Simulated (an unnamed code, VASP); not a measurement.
# NiSe2: VASP beside the unnamed code, part 2 of 2

Wanted: the spread between two codes on one cell, functional and k mesh. The structure shown is the start of the unnamed-code relaxation below; VASP solves that cell, so the two are compared at the walk's first step.

VASP 6.6.1 and the unnamed code.

So far: Set-up; the unnamed code: relaxation, RPBE.

## 3. VASP: single point, RPBE, start cell

Level of this step: RPBE, zero-moment start; plane waves and PAW (Se, Ni) (VASP).

The same cell, functional, mesh and smearing now go to VASP, with its own data sets.

Lines of VASP's logs that name or quote its potential files are left out.

INCAR

```
SYSTEM = NiSe2
PREC = Accurate
ENCUT = 520
EDIFF = 1E-06
NELM = 200
ISMEAR = -1
SIGMA = 0.05
LREAL = .FALSE.
ALGO = Normal
GGA = RP
NBANDS = 18
ISPIN = 2
MAGMOM = 0 0 0
LASPH = .TRUE.
LMAXMIX = 4
LORBIT = 11
LWAVE = .FALSE.
LCHARG = .FALSE.
ISIF = 2
LDIPOL = .TRUE.
IDIPOL = 3
DIPOL = 0.5 0.5 0.319
LVHAR = .TRUE.
GGA_COMPAT = .FALSE.
NELMDL = -8
KPAR = 2
```

POSCAR

```
NiSe2
1.0
    3.8005070000      0.0000000000      0.0000000000
    5.7007600000      3.2913350000      0.0000000000
    0.0000000000      0.0000000000     28.4334260000
Se Ni
2 1
Direct
    0.9999997604      0.3333334346      0.3597905156
    0.9999997604      0.3333334346      0.2783120121
    0.0000000000      0.0000000000      0.3190512814
```

KPOINTS

```
Automatic mesh
0
Gamma
12 12 1
0 0 0
```

Potentials, in the order of the species: Se and Ni (PBE family, release 64).

Run with:

```console
mpirun -np 2 vasp_std
```

Numbers of over 12 decimals in the logs are rounded to 6 here.

The program printed:

```text
[banner, memory and clock lines left out]
running    2 mpi-ranks, on    1 nodes
 distrk:  each k-point on    1 cores,    2 groups
 distr:  one band on    1 cores,    1 groups

 POSCAR found type information on POSCAR SeNi
 POSCAR found :  2 types and       3 ions
|                                                                             |
|               ----> ADVICE to this user running VASP <----                  |
|                                                                             |
|     You enforced a specific xc type in the INCAR file but a different       |
|     [... a line on the potential file left out ...]
|     I HOPE YOU KNOW WHAT YOU ARE DOING!                                     |
|                                                                             |

 LDA part: xc-table for (Slater+PW92), standard interpolation
 POSCAR, INCAR and KPOINTS ok, starting setup
 FFT: planning ... GRIDC
 FFT: planning ... GRID_SOFT
 FFT: planning ... GRID
 WAVECAR not read
 entering main loop
       N       E                     dE             d eps       ncg     rms          rms(c)
DAV:   1     0.148485679437E+03    0.14849E+03   -0.69004E+03  1368   0.860E+02
DAV:   2     0.787773268745E+01   -0.14061E+03   -0.13353E+03  1832   0.195E+02
DAV:   3    -0.115643396108E+02   -0.19442E+02   -0.18818E+02  1820   0.751E+01
DAV:   4    -0.121991586474E+02   -0.63482E+00   -0.63173E+00  1762   0.155E+01
DAV:   5    -0.122111281763E+02   -0.11970E-01   -0.11963E-01  1894   0.205E+00
DAV:   6    -0.122115253366E+02   -0.39716E-03   -0.39715E-03  1970   0.354E-01
DAV:   7    -0.122115370047E+02   -0.11668E-04   -0.11668E-04  2060   0.516E-02
DAV:   8    -0.122115371815E+02   -0.17678E-06   -0.17623E-06  1698   0.566E-03    0.105E+01
DAV:   9    -0.144640811554E+02   -0.22525E+01   -0.24279E+01  1448   0.725E+01    0.163E+01
DAV:  10    -0.116606485836E+02    0.28034E+01   -0.45823E+00  1556   0.594E+01    0.506E+00
DAV:  11    -0.118706369693E+02   -0.20999E+00   -0.44110E+00  1928   0.287E+01    0.621E+00
DAV:  12    -0.115288118942E+02    0.34183E+00   -0.21605E+00  1476   0.175E+01    0.544E-01
DAV:  13    -0.115357446867E+02   -0.69328E-02   -0.48476E-02  1562   0.158E+00    0.427E-01
DAV:  14    -0.115284383558E+02    0.73063E-02   -0.11803E-02  1886   0.131E+00    0.155E-01
[...]
DAV:  22    -0.115233002170E+02   -0.61980E-04   -0.57409E-06  1544   0.806E-03    0.309E-03
DAV:  23    -0.115233729315E+02   -0.72715E-04   -0.56870E-06  1540   0.892E-03    0.135E-03
DAV:  24    -0.115233994349E+02   -0.26503E-04   -0.14212E-06  1454   0.433E-03    0.788E-04
DAV:  25    -0.115234130501E+02   -0.13615E-04   -0.47082E-07  1396   0.309E-03    0.601E-04
DAV:  26    -0.115234244266E+02   -0.11376E-04   -0.49645E-07  1408   0.259E-03    0.314E-04
DAV:  27    -0.115234297986E+02   -0.53721E-05   -0.20857E-07  1376   0.223E-03    0.202E-04
DAV:  28    -0.115234318676E+02   -0.20690E-05   -0.84170E-08  1292   0.181E-03    0.120E-04
DAV:  29    -0.115234326862E+02   -0.81864E-06   -0.16034E-08  1302   0.764E-04
   1 F= -.11523433E+02 E0= -.11516241E+02  d E =-.143841E-01  mag=     0.0000
```

Parts of OUTCAR (step 3):

```text
ion  position               nearest neighbor table
   1  1.000  0.333  0.360-   2 2.32   3 2.48   3 2.48   3 2.48
   2  1.000  0.333  0.278-   1 2.32   3 2.48   3 2.48   3 2.48
   3  0.000  0.000  0.319-   1 2.48   1 2.48   2 2.48   2 2.48   1 2.48   2 2.48

  LATTYP: Found a hexagonal cell.
 ALAT       =     3.8005067224
 C/A-ratio  =     7.4814828856

 Subroutine GETGRP returns: Found 12 space group operations
 (whereof  6 operations were pure point group operations)

The static configuration has the point symmetry C_3v.
 The point group associated with its full space group is D_3h.

 Found     19 irreducible k-points:

   k-points           NKPTS =     19   k-points in BZ     NKDIM =     19   number of bands    NBANDS=     18

   dimension x,y,z NGX =    28 NGY =   50 NGZ =  216
   dimension x,y,z NGXF=    56 NGYF=  100 NGZF=  432

   ENCUT  =  520.0 eV  38.22 Ry    6.18 a.u.   7.07 12.24 52.87*2*pi/ulx,y,z

   NELECT =      22.0000    total number of electrons

 k-points in reciprocal lattice and weights: Automatic mesh
   0.00000000  0.00000000  0.00000000       0.007
   0.08333333 -0.00000000  0.00000000       0.042
   0.16666667 -0.00000000  0.00000000       0.042
   0.25000000 -0.00000000  0.00000000       0.042
   0.33333333  0.00000000  0.00000000       0.014
   0.41666667 -0.00000000  0.00000000       0.042
   0.50000000 -0.00000000  0.00000000       0.021
   0.00000000  0.08333333  0.00000000       0.042
   0.16666667  0.08333333  0.00000000       0.083
[...]
0.33333333  0.25000000  0.00000000       0.083
   0.00000000  0.33333333  0.00000000       0.042

 dipolmoment           0.000000      0.000000      0.000012 electrons x Angstroem

 average (electrostatic) potential at core
       1 -61.8617       2 -61.8617       3 -93.6094

 E-fermi :  -1.9125

 spin component 1
 k-point     1 :       0.0000    0.0000    0.0000
  band No.  band energies     occupation
    ...
      4      -6.3200      1.00000
      5      -6.3200      1.00000
      6      -4.6534      1.00000
      7      -4.6534      1.00000
      8      -3.4886      1.00000
      9      -1.9117      0.49594
     10      -1.9117      0.49591
     11      -1.7181      0.02008
     12      -1.6258      0.00323
     13      -1.6258      0.00323
    ...

 k-point     2 :       0.0833   -0.0000    0.0000
  band No.  band energies     occupation
    ...
      7      -4.7731      1.00000
      8      -3.5821      1.00000
      9      -2.5093      0.99999
     10      -2.3004      0.99957
     11      -2.2517      0.99887
     12      -1.6144      0.00257
     13      -1.4234      0.00006
     14       0.8745      0.00000
     15       1.3213      0.00000
     16       1.7542      0.00000
    ...

 k-point     3 :       0.1667   -0.0000    0.0000
  band No.  band energies     occupation
    ...
      7      -4.9779      1.00000
      8      -3.8170      1.00000
      9      -3.1802      1.00000
     10      -3.1342      1.00000
     11      -2.8060      1.00000
     12      -1.6369      0.00402
     13      -0.8358      0.00000
     14       1.9738      0.00000
     15       2.4739      0.00000
     16       2.5524      0.00000
    ...

 k-point     4 :       0.2500   -0.0000    0.0000
  band No.  band energies     occupation
    ...
      7      -5.0718      1.00000
      8      -3.9775      1.00000
      9      -3.6945      1.00000
     10      -3.6247      1.00000
     11      -3.0032      1.00000
     12      -1.8006      0.09646
     13      -0.2807      0.00000
     14       2.6427      0.00000
     15       3.6773      0.00000
     16       3.7606      0.00000
    ...

 k-point     5 :       0.3333    0.0000    0.0000
  band No.  band energies     occupation
    ...
      8      -3.9898      1.00000
      9      -3.8471      1.00000
     10      -3.8442      1.00000
     11      -3.0296      1.00000
     12      -1.9213      0.54390
     13      -0.0902      0.00000
     14       3.2743      0.00000
     15       3.4008      0.00000
     16       4.7446      0.00000
     17       5.0876      0.00000
    ...

 k-point     6 :       0.4167   -0.0000    0.0000
  band No.  band energies     occupation
    ...
      7      -5.1484      1.00000
      8      -3.9728      1.00000
      9      -3.7432      1.00000
     10      -3.6395      1.00000
     11      -3.0667      1.00000
     12      -1.7055      0.01568
     13      -0.1770      0.00000
     14       2.3855      0.00000
     15       2.9762      0.00000
     16       4.3080      0.00000
    ...

  Total       -0.6925204     -0.6925201      2.3073686      0.0000001      0.0000000      0.0000000
  in kB       -3.1196101     -3.1196090     10.3940486      0.0000005      0.0000000      0.0000000
  external PRESSURE =       1.3849432 kB  Pullay stress =       0.0000000 kB

  energy-cutoff  :      520.00
  volume of cell :      355.67
      direct lattice vectors                 reciprocal lattice vectors
     3.800507000  0.000000000  0.000000000     0.263122789 -0.455742083  0.000000000
     5.700760000  3.291335000  0.000000000     0.000000000  0.303828082  0.000000000
     0.000000000  0.000000000 28.433426000     0.000000000  0.000000000  0.035169874

 POSITION                                       TOTAL-FORCE (eV/Angst)
 -----------------------------------------------------------------------------------
      5.70076      1.09711     10.23008         0.000000     -0.000000      0.997218
      5.70076      1.09711      7.91336        -0.000000     -0.000000     -0.997218
      0.00000      0.00000      9.07172        -0.000000      0.000000     -0.000000
 -----------------------------------------------------------------------------------
    total drift:                                0.000198     -0.000214      0.000713

  FREE ENERGIE OF THE ION-ELECTRON SYSTEM (eV)
  ---------------------------------------------------
  free  energy   TOTEN  =       -11.5234326862 eV

  energy  without entropy=      -11.5090485865  energy(sigma->0) =      -11.51624064

 vacuum level on the upper side and lower side of the slab         1.515         1.515

 total charge
# of ion       s       p       d       tot
------------------------------------------
    1        1.480   2.238   0.071   3.789
    2        1.480   2.238   0.071   3.789
    3        0.360   0.414   8.434   9.207
--------------------------------------------------
tot          3.320   4.889   8.575  16.785

 magnetization (x)
# of ion       s       p       d       tot
------------------------------------------
    1       -0.000   0.000   0.000   0.000
    2       -0.000   0.000   0.000   0.000
    3        0.000   0.000   0.000   0.000
--------------------------------------------------
tot          0.000   0.000   0.000   0.000

[... 6 further parts left out ...]
```

This run allows spin, but its moments start at zero, where symmetry between the spins tends to hold them, although Ni can carry a moment.

## 4. Differences

Known differences besides the potentials themselves: the unnamed code cuts the interaction across the vacuum, VASP repeats the sheet with a dipole correction (LDIPOL); the data sets hold 50 valence electrons in the unnamed code (on its default PAW (the set named soft_2) files) and 22 in VASP; the cutoff is 420 eV in the unnamed code and 520 eV in VASP; the unnamed code makes its cores anew for this functional, VASP keeps those of its PBE data sets. Total energies have different zeros and are not compared.

Forces (eV/Å; atoms numbered as in POSCAR):

```csv
atom,"unnamed code x, y, z","VASP x, y, z"
Se1,"0.000, 0.000, 0.974","0.000, 0.000, 0.997"
Se2,"0.000, 0.000, -0.974","0.000, 0.000, -0.997"
Ni3,"0.000, 0.000, 0.000","0.000, 0.000, 0.000"
```

The forces differ by 11 meV/Å r.m.s., which is 2.3 % of the r.m.s. force of 0.470 eV/Å (both taken over all components). Moments aren't recorded for both runs of this pair, so they may hold unlike magnetic states. Where the cell holds vacuum, a pressure given here is an average over it and none of the material.

## 5. What came out

```
r.m.s. force difference (single point, RPBE, start cell) : 2.3 % of the r.m.s. force
```

What this shows: The r.m.s. force difference is 2.3 % of the r.m.s. force (single point, RPBE, start cell), within the 3 % picked in this series as the mark of a large difference. The data sets hold unlike numbers of valence electrons (50 in the unnamed code and 22 in VASP), so part of the differences may come from the potentials. Such differences can come from data sets, numerical settings and the points named under the comparisons, not from the functional's error against experiment.

[Lines on the potential files, build, host, timing and source positions are cut from VASP's logs without a mark.]

[Logs are printed without paths, hosts, clocks, repeated set-up lines and the standing remarks that a program may print on its own settings, such as how far it seeks lower states.]

[Hosts, paths, dates, database ids (printed as entryN), source tags and the programs' standing remarks are cut or masked in the printed files.]

[VASP runs that did not converge can be left out without a line of their own.]
